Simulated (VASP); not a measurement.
# ZnPt (P4/mmm) in VASP: notebook, part 2 of 2

VASP 6.6.1. Earlier steps stand in the parts before.

## (3) Single point, r2SCAN (volume scaled by 0.98)

The input, POSCAR:

```
ZnPt
1.0
    2.8317290803      0.0000000000      0.0000000000
    0.0000000000      2.8317290803      0.0000000000
    0.0000000000      0.0000000000      3.4711107177
Zn Pt
1 1
Direct
    0.5000000000      0.5000000000      0.5000000000
    0.0000000000      0.0000000000      0.0000000000
```

The input, INCAR.step1:

```
SYSTEM = ZnPt
ALGO     = Normal         ! electronic algorithm
EDIFF    = 1E-4           ! SCF threshold, eV
ENCUT    = 520            ! plane-wave cutoff, eV
GGA      = PE             ! functional
ISMEAR   = -1             ! smearing method
LASPH    = .TRUE.         ! aspherical terms in the spheres
LCHARG   = .FALSE.        ! write CHGCAR
LREAL    = .FALSE.        ! projectors in reciprocal space
LWAVE    = .TRUE.         ! write WAVECAR
NBANDS   = 18             ! bands
NELM     = 100            ! most SCF steps
PREC     = Accurate       ! precision mode
SIGMA    = 0.05           ! smearing width, eV
```

The input, INCAR.step2:

```
SYSTEM = ZnPt
ALGO     = Normal         ! electronic algorithm
EDIFF    = 1E-7           ! SCF threshold, eV
ENCUT    = 520            ! plane-wave cutoff, eV
ISIF     = 2              ! what is computed and relaxed
ISMEAR   = -1             ! smearing method
ISTART   = 1            
LASPH    = .TRUE.         ! aspherical terms in the spheres
LCHARG   = .TRUE.         ! write CHGCAR
LELF     = .TRUE.         ! ELF
LMIXTAU  = .TRUE.       
LREAL    = .FALSE.        ! projectors in reciprocal space
LVHAR    = .TRUE.       
LWAVE    = .FALSE.        ! write WAVECAR
METAGGA  = R2SCAN         ! meta-GGA
NBANDS   = 18             ! bands
NELM     = 100            ! most SCF steps
PREC     = Accurate       ! precision mode
SIGMA    = 0.05           ! smearing width, eV
```

The input, KPOINTS:

```
k-points
0
G
  12 12 9
  0 0 0
```

Potentials or basis: VASP PAW PBE potentials, release 64 (Zn, Pt).

Started as:

```
cat potpaw_PBE.64/Zn/POTCAR potpaw_PBE.64/Pt/POTCAR > POTCAR
cp INCAR.step1 INCAR
mpirun -np 1 vasp_std > vasp.out
cp INCAR.step2 INCAR
mpirun -np 1 vasp_std > vasp.out
```

OUTCAR:

```text
SYSTEM = ZnPt
   EDIFF = 1E-7
   ENCUT = 520
   ISIF = 2
   ISMEAR = -1
   ISTART = 1
   LASPH = .TRUE.
   LREAL = .FALSE.
   METAGGA = R2SCAN
   NELM = 100
   PREC = Accurate

 ion  position               nearest neighbor table
   1  0.500  0.500  0.500-   2 2.65   2 2.65   2 2.65   2 2.65   2 2.65   2 2.65   2 2.65   2 2.65

   2  0.000  0.000  0.000-   1 2.65   1 2.65   1 2.65   1 2.65   1 2.65   1 2.65   1 2.65   1 2.65

  LATTYP: Found a simple tetragonal cell.
 ALAT       =     2.8317290803
 C/A-ratio  =     1.2257919523

  Lattice vectors:

 A1 = (   2.8317290803,   0.0000000000,   0.0000000000)
 A2 = (   0.0000000000,   2.8317290803,   0.0000000000)
 A3 = (   0.0000000000,   0.0000000000,   3.4711107177)

Analysis of symmetry for initial positions (statically):
=====================================================================
 Subroutine PRICEL returns:
 Original cell was already a primitive cell.

 Routine SETGRP: Setting up the symmetry group for a
 simple tetragonal supercell.

 Subroutine GETGRP returns: Found 16 space group operations
 (whereof 16 operations were pure point group operations)
 out of a pool of 16 trial point group operations.

The static configuration has the point symmetry D_4h.

Analysis of symmetry for dynamics (positions and initial velocities):
=====================================================================
 Subroutine PRICEL returns:
 Original cell was already a primitive cell.

 Routine SETGRP: Setting up the symmetry group for a
 simple tetragonal supercell.

 Subroutine GETGRP returns: Found 16 space group operations
 (whereof 16 operations were pure point group operations)
 out of a pool of 16 trial point group operations.

The dynamic configuration has the point symmetry D_4h.

 Subroutine INISYM returns: Found 16 space group operations
 (whereof 16 operations are pure point group operations),
 and found     1 'primitive' translations

----------------------------------------------------------------------------------------

[... 107 lines left out ...]
   ISMEAR =    -1;   SIGMA  =   0.05  broadening in eV -4-tet -1-fermi 0-gaus
   EFERMI_NEDOS =   21; number of points for ismear=-14 and -15
   IALGO  =     38    algorithm
   IMIX   =      4    mixing-type and parameters
     AMIX     =   0.40;   BMIX     =  1.00
     AMIX_MAG =   1.60;   BMIX_MAG =  1.00
  volume/ion in A,a.u.               =      13.92        93.92
  Fermi-wavevector in a.u.,A,eV,Ry     =   1.513649  2.860381 31.172750  2.291132
  Thomas-Fermi vector in A             =   2.623412
   LORBIT       =      0    0 simple, 1 ext, 2 COOP (PROOUT), +10 PAW based schemes
   METAGGA = R2SCAN    functional components
   LHFCALC =     F    Hartree Fock is set to
   AEXX    =    0.0000 exact exchange contribution
   IVDW    =     0    specifies the selected vdW correction
   LEPSILON=     F    determine dielectric tensor
   LRPA    =     F    only Hartree local field effects (RPA)
 non-spin polarized calculation
  energy-cutoff  :      520.00
  volume of cell :       27.83
 maximum number of plane-waves:       773
 NGX is ok and might be reduce to    24
   NGX = 11   NGY = 11   NGZ = 13

 number of electron      22.0000020 magnetization

 Free energy of the ion-electron system (eV)
  ---------------------------------------------------
  ext. energy  EPLUGINS =         0.00000000
  ---------------------------------------------------
  free energy    TOTEN  =       -61.65422740 eV

  energy without entropy =      -61.65169650  energy(sigma->0) =      -61.65296195

 E-fermi :   7.6510     XC(G=0): -14.1781

 val. band max:        7.6276468746   @ k =   0.1667   0.0833   0.3333
 cond. band min:       7.6778337739   @ k =   0.0000   0.0000   0.2222
 fundamental gap:      0.0501868993
 Fermi energy:         7.6510280509

 k-point     1 :       0.0000    0.0000    0.0000
  band No.  band energies     occupation
      1      -3.3862      2.00000
      2      -0.5466      2.00000
      3      -0.4903      2.00000
      4       0.3464      2.00000
      5       0.3464      2.00000
      6       0.5968      2.00000
[... 481 lines left out ...]
      5       0.6286      2.00000
      6       2.1192      2.00000
[... 10 lines left out ...]
     17      21.9034      0.00000
     18      21.9753      0.00000

 [... further k-points ...]
[... 5 lines left out ...]
  --------------------------------------------------------------------------------------
  -------------------------------------------------------------------------------------
  Total        0.8133890      0.8133890      0.7100238      0.0000000     -0.0000000      0.0000000
  in kB       46.8206020     46.8206020     40.8706548      0.0000000     -0.0000000      0.0000000
  external PRESSURE =      44.8372863 kB  Pullay stress =       0.0000000 kB

 VOLUME and BASIS-vectors are now :
 -----------------------------------------------------------------------------
  energy-cutoff  :      520.00
  volume of cell :       27.83
      direct lattice vectors                 reciprocal lattice vectors
     2.831729080  0.000000000  0.000000000     0.353141127  0.000000000  0.000000000
     0.000000000  2.831729080  0.000000000     0.000000000  0.353141127  0.000000000
     0.000000000  0.000000000  3.471110718     0.000000000  0.000000000  0.288092222

 POSITION                                       TOTAL-FORCE (eV/Angst)
 -----------------------------------------------------------------------------------
      1.41586      1.41586      1.73556         0.000000      0.000000      0.000000
      0.00000      0.00000      0.00000         0.000000      0.000000      0.000000
 -----------------------------------------------------------------------------------
    total drift:                                0.000000      0.000000     -0.000000

  FREE ENERGIE OF THE ION-ELECTRON SYSTEM (eV)
  ---------------------------------------------------
  free  energy   TOTEN  =       -61.6542274004 eV

  energy  without entropy=      -61.6516965018  energy(sigma->0) =      -61.65296195
```

OSZICAR.step1:

```text
N       E                     dE             d eps       ncg     rms          rms(c)
DAV:   1     0.118757356803E+03    0.11876E+03   -0.11201E+04  5304   0.166E+03
DAV:   2    -0.338680747073E+01   -0.12214E+03   -0.11592E+03  5124   0.304E+02
DAV:   3    -0.860542567811E+01   -0.52186E+01   -0.51605E+01  5606   0.656E+01
DAV:   4    -0.865421513521E+01   -0.48789E-01   -0.48770E-01  5640   0.555E+00
DAV:   5    -0.865481368054E+01   -0.59855E-03   -0.59853E-03  5442   0.676E-01    0.108E+01
DAV:   6    -0.832646817170E+01    0.32835E+00   -0.74611E-01  5710   0.164E+01    0.586E+00
DAV:   7    -0.828776392129E+01    0.38704E-01   -0.43004E-02  7178   0.284E+00    0.233E+00
DAV:   8    -0.828056789033E+01    0.71960E-02   -0.76418E-03  5394   0.905E-01    0.139E-01
DAV:   9    -0.828054832153E+01    0.19569E-04   -0.32401E-04  5806   0.278E-01
   1 F= -.82805483E+01 E0= -.82792363E+01  d E =-.262408E-02
```

Run time: 3.9 min. Hardware: 1 thread of Intel Xeon Platinum 8259CL at 2.50GHz (Skylake/Cascade Lake), shared host; peak memory 0.21 GiB.

Results:

```
Free energy            : -61.6542 eV
Pressure               : 4.5 GPa
Band gap on the k mesh : none (metal or under the smearing width)
```

Levels at points of the mesh, in eV from the Fermi level:
```tsv
k point	band 7	band 8	band 9	band 10	band 11	band 12	band 13	band 14	band 15	band 16
(0.00, 0.00, 0.00)	-4.94	-4.30	-1.64	-1.64	-1.06	2.62	9.05	9.05	9.80	15.94
(0.50, 0.00, 0.00)	-4.65	-4.62	-4.26	-2.91	-1.75	1.36	9.74	10.26	12.41	13.50
(0.50, 0.50, 0.00)	-2.82	-2.79	-2.79	-0.43	-0.43	0.28	5.58	6.34	9.86	12.71
```

Caveat: the PAW data sets were made with another functional, which shifts forces and pressure a little. Spin-orbit coupling is left out, which matters for the levels of Pt.
